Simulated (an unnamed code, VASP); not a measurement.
# Cross-check of B2O3 between VASP and the unnamed code, part 2 of 2

Aim: how closely do two programs agree when they are given the same cell, functional and k mesh? The structure shown comes from an earlier run, which isn't shown and may have moved the atoms alone.

VASP 6.6.1 and the unnamed code.

So far: Starting point; the unnamed code: elastic constants, PBEsol.

### Step 3. VASP: elastic constants, PBEsol

Level of this step: PBEsol; plane waves and PAW (B, O) (VASP).

The same cell, functional, mesh and smearing now go to VASP, with its own data sets.

Lines of VASP's logs that name or quote its potential files are left out.

The input, INCAR:

```
SYSTEM = B2O3
PREC = Accurate
ENCUT = 600
EDIFF = 1E-08
NELM = 120
ISMEAR = 0
SIGMA = 0.02
LREAL = .FALSE.
ALGO = Normal
GGA = PS
NBANDS = 34
LORBIT = 11
LWAVE = .FALSE.
LCHARG = .FALSE.
ISIF = 3
IBRION = 6
NFREE = 2
POTIM = 0.015
NSW = 1
LASPH = .TRUE.
GGA_COMPAT = .FALSE.
EFERMI = MIDGAP
KPAR = 2
```

The input, POSCAR:

```
B2O3
1.0
    3.9086529575     -2.3092248122      0.0000000000
    3.9086529575      2.3092248122      0.0000000000
    0.0000000000      0.0000000000      4.1334285000
B O
4 6
Direct
    0.3241142459      0.0060673114      0.4323075255
    0.6758857541      0.9939326886      0.9323075255
    0.0060673114      0.3241142459      0.9323075255
    0.9939326886      0.6758857541      0.4323075255
    0.2458325899      0.7541674101      0.5004335842
    0.7541674101      0.2458325899      0.0004335842
    0.6604759941      0.9214476569      0.5811746874
    0.3395240059      0.0785523431      0.0811746874
    0.9214476569      0.6604759941      0.0811746874
    0.0785523431      0.3395240059      0.5811746874
```

The input, KPOINTS:

```
Automatic mesh
0
Gamma
6 6 6
0 0 0
```

Potentials, in the order of the species: B and O (PBE family, release 64).

Launch:

```console
mpirun -np 2 vasp_std
```

Numbers of over 12 decimals in the logs are rounded to 6 here.

The log of the run:

```text
[banner, memory and clock lines left out]
running    2 mpi-ranks, on    1 nodes
 distrk:  each k-point on    1 cores,    2 groups
 distr:  one band on    1 cores,    1 groups

 POSCAR found type information on POSCAR B O
 POSCAR found :  2 types and      10 ions
|                                                                             |
|               ----> ADVICE to this user running VASP <----                  |
|                                                                             |
|     You enforced a specific xc type in the INCAR file but a different       |
|     [... a line on the potential file left out ...]
|     I HOPE YOU KNOW WHAT YOU ARE DOING!                                     |
|                                                                             |

 LDA part: xc-table for (Slater+PW92), standard interpolation
 POSCAR, INCAR and KPOINTS ok, starting setup
 FFT: planning ... GRIDC
 FFT: planning ... GRID_SOFT
 FFT: planning ... GRID
 WAVECAR not read
 entering main loop
       N       E                     dE             d eps       ncg     rms          rms(c)
DAV:   1     0.270994484279E+03    0.27099E+03   -0.29420E+04  3536   0.155E+03
DAV:   2    -0.750705710043E+02   -0.34607E+03   -0.33539E+03  4520   0.349E+02
DAV:   3    -0.889373299851E+02   -0.13867E+02   -0.13810E+02  4566   0.689E+01
DAV:   4    -0.890679384881E+02   -0.13061E+00   -0.13047E+00  4480   0.726E+00
DAV:   5    -0.890695833269E+02   -0.16448E-02   -0.16443E-02  4544   0.808E-01    0.155E+01
DAV:   6    -0.840878749624E+02    0.49817E+01   -0.16118E+01  4216   0.236E+01    0.592E+00
DAV:   7    -0.839769352387E+02    0.11094E+00   -0.83050E-01  4552   0.521E+00    0.353E+00
DAV:   8    -0.839399235384E+02    0.37012E-01   -0.19187E-01  4352   0.289E+00    0.649E-01
DAV:   9    -0.839321524060E+02    0.77711E-02   -0.20651E-02  4432   0.111E+00    0.256E-01
DAV:  10    -0.839320716679E+02    0.80738E-04   -0.12036E-02  4480   0.672E-01    0.111E-01
DAV:  11    -0.839321178804E+02   -0.46213E-04   -0.15853E-03  4326   0.306E-01    0.229E-02
DAV:  12    -0.839321190494E+02   -0.11690E-05   -0.14494E-04  4560   0.949E-02    0.970E-03
DAV:  13    -0.839321247474E+02   -0.56980E-05   -0.19025E-05  4414   0.280E-02    0.758E-03
DAV:  14    -0.839321244193E+02    0.32805E-06   -0.28761E-06  4592   0.149E-02    0.152E-03
DAV:  15    -0.839321244814E+02   -0.62043E-07   -0.75740E-07  4478   0.552E-03    0.710E-04
DAV:  16    -0.839321244893E+02   -0.79685E-08   -0.20556E-08  3920   0.107E-03
   1 F= -.83932124E+02 E0= -.83932124E+02  d E =0.000000E+00
[... from here on, the cycles between the ionic steps are left out ...]
   2 F= -.83900723E+02 E0= -.83900723E+02  d E =0.000000E+00
  22 F= -.83930615E+02 E0= -.83930615E+02  d E =0.000000E+00
  23 F= -.83930691E+02 E0= -.83930691E+02  d E =0.000000E+00
  24 F= -.83930994E+02 E0= -.83930994E+02  d E =0.000000E+00
  25 F= -.83930825E+02 E0= -.83930825E+02  d E =0.000000E+00
  26 F= -.83929801E+02 E0= -.83929801E+02  d E =0.000000E+00
  27 F= -.83929914E+02 E0= -.83929914E+02  d E =0.000000E+00
  28 F= -.83928759E+02 E0= -.83928759E+02  d E =0.000000E+00
  29 F= -.83928738E+02 E0= -.83928738E+02  d E =0.000000E+00
  30 F= -.83928284E+02 E0= -.83928284E+02  d E =0.000000E+00
 Finite differences progress:
  Degree of freedom:  15/ 15
  Displacement:        1/  2
  Total:              29/ 30
 bond charge predicted
       N       E                     dE             d eps       ncg     rms          rms(c)
DAV:   1    -0.839275974152E+02    0.68629E-03   -0.35138E+00  7878   0.112E+01    0.355E-01
DAV:   2    -0.839295339877E+02   -0.19366E-02   -0.46029E-02  9840   0.131E+00    0.209E-01
DAV:   3    -0.839286077551E+02    0.92623E-03   -0.21723E-03  9672   0.373E-01    0.598E-02
DAV:   4    -0.839286369079E+02   -0.29153E-04   -0.51727E-04  9592   0.131E-01    0.280E-02
DAV:   5    -0.839286364567E+02    0.45122E-06   -0.15655E-05  9688   0.319E-02    0.818E-03
DAV:   6    -0.839286361487E+02    0.30803E-06   -0.19338E-06 10176   0.117E-02    0.347E-03
DAV:   7    -0.839286361417E+02    0.69654E-08   -0.49823E-07  9744   0.527E-03    0.723E-04
DAV:   8    -0.839286361483E+02   -0.66238E-08   -0.67500E-08  9296   0.194E-03
  31 F= -.83928636E+02 E0= -.83928636E+02  d E =0.000000E+00
 Finite differences progress:
  Degree of freedom:  15/ 15
  Displacement:        2/  2
  Total:              30/ 30
```

Parts of OUTCAR (step 3):

```text
ion  position               nearest neighbor table
   1  0.324  0.006  0.432-   5 1.38   8 1.50  10 1.51   7 1.51
   2  0.676  0.994  0.932-   6 1.38   7 1.50   9 1.51   8 1.51
   3  0.006  0.324  0.932-   6 1.38  10 1.50   8 1.51   9 1.51
   4  0.994  0.676  0.432-   5 1.38   9 1.50   7 1.51  10 1.51
   5  0.246  0.754  0.500-   1 1.38   4 1.38
   6  0.754  0.246  0.000-   2 1.38   3 1.38
   7  0.660  0.921  0.581-   2 1.50   4 1.51   1 1.51
   8  0.340  0.079  0.081-   1 1.50   3 1.51   2 1.51
   9  0.921  0.660  0.081-   4 1.50   2 1.51   3 1.51
  10  0.079  0.340  0.581-   3 1.50   1 1.51   4 1.51

  LATTYP: Found a base centered orthorhombic cell.
 ALAT       =     4.6184496244
 B/A-ratio  =     1.6926255672
 C/A-ratio  =     0.8949818307

 Subroutine GETGRP returns: Found  4 space group operations
 (whereof  2 operations were pure point group operations)

The static configuration has the point symmetry C_1h.
 The point group associated with its full space group is C_2v.

 Found     52 irreducible k-points:

   k-points           NKPTS =     52   k-points in BZ     NKDIM =     52   number of bands    NBANDS=     34

   dimension x,y,z NGX =    36 NGY =   36 NGZ =   36
   dimension x,y,z NGXF=    72 NGYF=   72 NGZF=   72

   ENCUT  =  600.0 eV  44.10 Ry    6.64 a.u.   9.07  9.07  8.26*2*pi/ulx,y,z

   NELECT =      48.0000    total number of electrons

 k-points in reciprocal lattice and weights: Automatic mesh
   0.00000000  0.00000000  0.00000000       0.005
   0.16666667  0.00000000  0.00000000       0.019
   0.33333333  0.00000000  0.00000000       0.019
   0.50000000  0.00000000  0.00000000       0.009
   0.16666667  0.16666667  0.00000000       0.009
   0.33333333  0.16666667  0.00000000       0.019
   0.50000000  0.16666667  0.00000000       0.019
  -0.33333333  0.16666667  0.00000000       0.019
  -0.16666667  0.16666667  0.00000000       0.009
[...]
-0.33333333  0.33333333  0.50000000       0.009
   0.50000000  0.50000000  0.50000000       0.005

 average (electrostatic) potential at core
       1 -29.5350       2 -29.5710       3 -29.5482       4 -29.5364       5 -70.5378
       6 -70.5575       7 -72.1752       8 -72.1791       9 -72.1787      10 -72.1780

 E-fermi :   6.9810

 k-point     1 :       0.0000    0.0000    0.0000
  band No.  band energies     occupation
    ...
     20       1.2885      2.00000
     21       1.3273      2.00000
     22       2.1156      2.00000
     23       2.4306      2.00000
     24       2.4729      2.00000
     25      11.2070      0.00000
     26      11.7959      0.00000
     27      12.3074      0.00000
     28      13.0822      0.00000
     29      13.3743      0.00000
    ...

 k-point     2 :       0.1667    0.0000    0.0000
  band No.  band energies     occupation
    ...
     20       1.1842      2.00000
     21       1.2592      2.00000
     22       2.1341      2.00000
     23       2.2463      2.00000
     24       2.5041      2.00000
[...]
6.526741  0.734442  3.853626    -0.235725   -0.168399   -0.107148
      1.290565  0.734442  3.853626    -0.235725    0.168399    0.107148
      6.526741 -0.734442  1.786912    -0.235725    0.168399   -0.107148
      3.908653  1.173859  2.068506     0.535104   -0.000000    0.000000
      3.908653 -1.173859  0.001792     0.535104   -0.000000   -0.000000
      6.183191  0.602642  2.402244    -0.073745    0.074979   -0.019140
      1.634115 -0.602642  0.335530    -0.073745    0.074979    0.019140
      6.183191 -0.602642  0.335530    -0.073745   -0.074979   -0.019140
      1.634115  0.602642  2.402244    -0.073745   -0.074979    0.019140

   2 f  =   37.470169 THz   235.432018 2PiTHz 1249.870314 cm-1   154.964099 meV
             X         Y         Z           dx          dy          dz
      1.290565 -0.734442  1.786912    -0.278350   -0.001135    0.107582
      6.526741  0.734442  3.853626     0.278350    0.001135    0.107582
      1.290565  0.734442  3.853626     0.278350   -0.001135   -0.107582
      6.526741 -0.734442  1.786912    -0.278350    0.001135   -0.107582
      3.908653  1.173859  2.068506     0.547174    0.000000   -0.000000
      3.908653 -1.173859  0.001792    -0.547174   -0.000000   -0.000000
      6.183191  0.602642  2.402244    -0.050686    0.092790    0.008200
      1.634115 -0.602642  0.335530     0.050686   -0.092790    0.008200
      6.183191 -0.602642  0.335530     0.050686    0.092790   -0.008200
      1.634115  0.602642  2.402244    -0.050686   -0.092790   -0.008200

   3 f  =   35.385104 THz   222.331168 2PiTHz 1180.320035 cm-1   146.340967 meV
             X         Y         Z           dx          dy          dz
      1.290565 -0.734442  1.786912     0.462535    0.094352   -0.107314
      6.526741  0.734442  3.853626    -0.462535   -0.094352   -0.107314
      1.290565  0.734442  3.853626     0.462535   -0.094352   -0.107314
      6.526741 -0.734442  1.786912    -0.462535    0.094352   -0.107314
      3.908653  1.173859  2.068506     0.000000   -0.101595    0.074156
      3.908653 -1.173859  0.001792    -0.000000    0.101595    0.074156
      6.183191  0.602642  2.402244     0.066159   -0.027212    0.051139
      1.634115 -0.602642  0.335530    -0.066159    0.027212    0.051139
      6.183191 -0.602642  0.335530     0.066159    0.027212    0.051139
      1.634115  0.602642  2.402244    -0.066159   -0.027212    0.051139

   4 f  =   33.208828 THz   208.657220 2PiTHz 1107.727268 cm-1   137.340615 meV
             X         Y         Z           dx          dy          dz
      1.290565 -0.734442  1.786912    -0.409957   -0.116246    0.206532
      6.526741  0.734442  3.853626    -0.409957   -0.116246   -0.206532
      1.290565  0.734442  3.853626     0.409957   -0.116246   -0.206532
      6.526741 -0.734442  1.786912     0.409957   -0.116246    0.206532
      3.908653  1.173859  2.068506    -0.000000    0.119690   -0.085005
      3.908653 -1.173859  0.001792     0.000000    0.119690    0.085005
      6.183191  0.602642  2.402244     0.063829    0.035729    0.098187
      1.634115 -0.602642  0.335530     0.063829    0.035729   -0.098187
      6.183191 -0.602642  0.335530    -0.063829    0.035729   -0.098187
      1.634115  0.602642  2.402244    -0.063829    0.035729    0.098187

   5 f  =   31.203039 THz   196.054479 2PiTHz 1040.821360 cm-1   129.045344 meV
             X         Y         Z           dx          dy          dz
      1.290565 -0.734442  1.786912    -0.184557   -0.032362   -0.441813
      6.526741  0.734442  3.853626    -0.184557   -0.032362    0.441813
      1.290565  0.734442  3.853626     0.184557   -0.032362    0.441813
      6.526741 -0.734442  1.786912     0.184557   -0.032362   -0.441813
      3.908653  1.173859  2.068506     0.000000    0.032843    0.100121
      3.908653 -1.173859  0.001792     0.000000    0.032843   -0.100121
      6.183191  0.602642  2.402244     0.050774    0.010198    0.107047
      1.634115 -0.602642  0.335530     0.050774    0.010198   -0.107047
      6.183191 -0.602642  0.335530    -0.050774    0.010198   -0.107047
      1.634115  0.602642  2.402244    -0.050774    0.010198    0.107047

   6 f  =   29.599103 THz   185.976648 2PiTHz  987.319793 cm-1   122.411998 meV
             X         Y         Z           dx          dy          dz
      1.290565 -0.734442  1.786912    -0.200155    0.306190   -0.137155
      6.526741  0.734442  3.853626    -0.200155    0.306190    0.137155
      1.290565  0.734442  3.853626    -0.200155   -0.306190   -0.137155
      6.526741 -0.734442  1.786912    -0.200155   -0.306190    0.137155
      3.908653  1.173859  2.068506     0.161420   -0.000000    0.000000
      3.908653 -1.173859  0.001792     0.161420    0.000000    0.000000
      6.183191  0.602642  2.402244     0.083882   -0.262488   -0.091704
      1.634115 -0.602642  0.335530     0.083882   -0.262488    0.091704
      6.183191 -0.602642  0.335530     0.083882    0.262488   -0.091704
      1.634115  0.602642  2.402244     0.083882    0.262488    0.091704

   7 f  =   28.598686 THz   179.690844 2PiTHz  953.949482 cm-1   118.274609 meV
             X         Y         Z           dx          dy          dz
      1.290565 -0.734442  1.786912     0.087235    0.319191    0.187226
      6.526741  0.734442  3.853626    -0.087235   -0.319191    0.187226
      1.290565  0.734442  3.853626    -0.087235    0.319191   -0.187226
      6.526741 -0.734442  1.786912     0.087235   -0.319191   -0.187226
      3.908653  1.173859  2.068506    -0.091066    0.000000   -0.000000
      3.908653 -1.173859  0.001792     0.091066    0.000000    0.000000
      6.183191  0.602642  2.402244    -0.111402    0.267759   -0.131155
      1.634115 -0.602642  0.335530     0.111402   -0.267759   -0.131155
      6.183191 -0.602642  0.335530     0.111402    0.267759    0.131155
      1.634115  0.602642  2.402244    -0.111402   -0.267759    0.131155

   8 f  =   27.186082 THz   170.815189 2PiTHz  906.830073 cm-1   112.432549 meV
             X         Y         Z           dx          dy          dz
      1.290565 -0.734442  1.786912    -0.132994   -0.033803   -0.073844
      6.526741  0.734442  3.853626    -0.132994   -0.033803    0.073844
      1.290565  0.734442  3.853626     0.132994   -0.033803    0.073844
      6.526741 -0.734442  1.786912     0.132994   -0.033803   -0.073844
      3.908653  1.173859  2.068506     0.000000    0.050558   -0.107398
      3.908653 -1.173859  0.001792    -0.000000    0.050558    0.107398
      6.183191  0.602642  2.402244    -0.091777    0.002474   -0.458522
      1.634115 -0.602642  0.335530    -0.091777    0.002474    0.458522
      6.183191 -0.602642  0.335530     0.091777    0.002474    0.458522
      1.634115  0.602642  2.402244     0.091777    0.002474   -0.458522

   9 f  =   26.229609 THz   164.805496 2PiTHz  874.925592 cm-1   108.476899 meV
             X         Y         Z           dx          dy          dz
      1.290565 -0.734442  1.786912    -0.125833   -0.004575   -0.353632
      6.526741  0.734442  3.853626     0.125833    0.004575   -0.353632
      1.290565  0.734442  3.853626    -0.125833    0.004575   -0.353632
      6.526741 -0.734442  1.786912     0.125833   -0.004575   -0.353632
      3.908653  1.173859  2.068506     0.000000    0.073536   -0.008543
      3.908653 -1.173859  0.001792     0.000000   -0.073536   -0.008543
      6.183191  0.602642  2.402244     0.137625   -0.020102    0.294965
      1.634115 -0.602642  0.335530    -0.137625    0.020102    0.294965
      6.183191 -0.602642  0.335530     0.137625    0.020102    0.294965
      1.634115  0.602642  2.402244    -0.137625   -0.020102    0.294965
    [... 271 further lines ...]
      6.183191 -0.602642  0.335530    -0.000066    0.339052    0.000034
      1.634115  0.602642  2.402244    -0.000066    0.339052   -0.000034

 ELASTIC MODULI CONTR FROM IONIC RELAXATION (kBar)
 Direction    XX          YY          ZZ          XY          YZ          ZX
 --------------------------------------------------------------------------------
 XX       -3163.9547  -1059.6855   -454.0011      0.0000     -0.0000     -0.0000
 YY       -1059.6855  -1996.1885   -619.8512      0.0000     -0.0000     -0.0000
 ZZ        -454.0011   -619.8512  -1055.7932      0.0000     -0.0000     -0.0000
 XY           0.0000      0.0000      0.0000   -641.8584     -0.0000     -0.0000
 YZ          -0.0000     -0.0000     -0.0000     -0.0000   -153.7372      0.0000
 ZX          -0.0000     -0.0000     -0.0000     -0.0000      0.0000   -275.3148
 --------------------------------------------------------------------------------

 TOTAL ELASTIC MODULI (kBar)
 Direction    XX          YY          ZZ          XY          YZ          ZX
 --------------------------------------------------------------------------------
 XX        4622.1204    364.8137    425.5565      0.0000     -0.0000     -0.0000
 YY         364.8137   3076.0861    344.0173      0.0000     -0.0000     -0.0000
 ZZ         425.5565    344.0173   4882.4295      0.0000     -0.0000     -0.0000
 XY           0.0000      0.0000      0.0000   1374.7280     -0.0000     -0.0000
 YZ          -0.0000     -0.0000     -0.0000     -0.0000   1796.3182      0.0000
 ZX          -0.0000     -0.0000     -0.0000     -0.0000      0.0000   1259.1723
 --------------------------------------------------------------------------------

 total charge
# of ion       s       p       d       tot
------------------------------------------
    1        0.661   1.339   0.000   2.000
    2        0.661   1.339   0.000   2.000
    3        0.661   1.339   0.000   2.000
    4        0.661   1.339   0.000   2.000
    5        1.541   3.729   0.000   5.271
    6        1.541   3.729   0.000   5.271
    7        1.534   3.706   0.000   5.240
    8        1.534   3.706   0.000   5.240
    9        1.534   3.706   0.000   5.240
   10        1.534   3.706   0.000   5.240
--------------------------------------------------
tot         11.860  27.642   0.000  39.502
```

Levels, forces or a CONTCAR printed for this step are those of its last displaced cell, not of the structure at rest.

### Step 4. Comparison

Known differences besides the potentials themselves: the cutoff is 420 eV in the unnamed code and 600 eV in VASP; the unnamed code makes its cores anew for this functional, VASP keeps those of its PBE data sets; VASP takes each elastic constant from one size of strain, the unnamed code from those that its log lists. Total energies have different zeros and are not compared.

The two programs side by side:

```csv
quantity,unnamed code,VASP,difference
C11 (GPa),464.5,462.2,+0.49 %
C22 (GPa),309.6,307.6,+0.64 %
C33 (GPa),487.7,488.2,-0.12 %
C12 (GPa),37.9,36.5,+3.86 %
C13 (GPa),44.7,42.6,+5.06 %
C23 (GPa),37.0,34.4,+7.63 %
C44 (GPa),178.3,179.6,-0.74 %
C55 (GPa),126.7,125.9,+0.60 %
C66 (GPa),138.7,137.5,+0.88 %
```

### Step 5. What came out

| Quantity | Value |
| --- | --- |
| difference in C23 (elastic constants, PBEsol) | 7.6 % |

The difference in C23 is 7.6 % (elastic constants, PBEsol), beyond the 5 % picked in this series as the mark of a large difference. How closely two codes agree says nothing of how well the functional describes the real material.

[Lines on the potential files, build, host, timing and source positions are cut from VASP's logs without a mark.]

[Logs are printed without paths, hosts, clocks, repeated set-up lines and the standing remarks that a program may print on its own settings, such as how far it seeks lower states.]

[Hosts, paths, dates, database ids (printed as entryN), source tags and the programs' standing remarks are cut or masked in the printed files.]

[VASP runs that did not converge can be left out without a line of their own.]
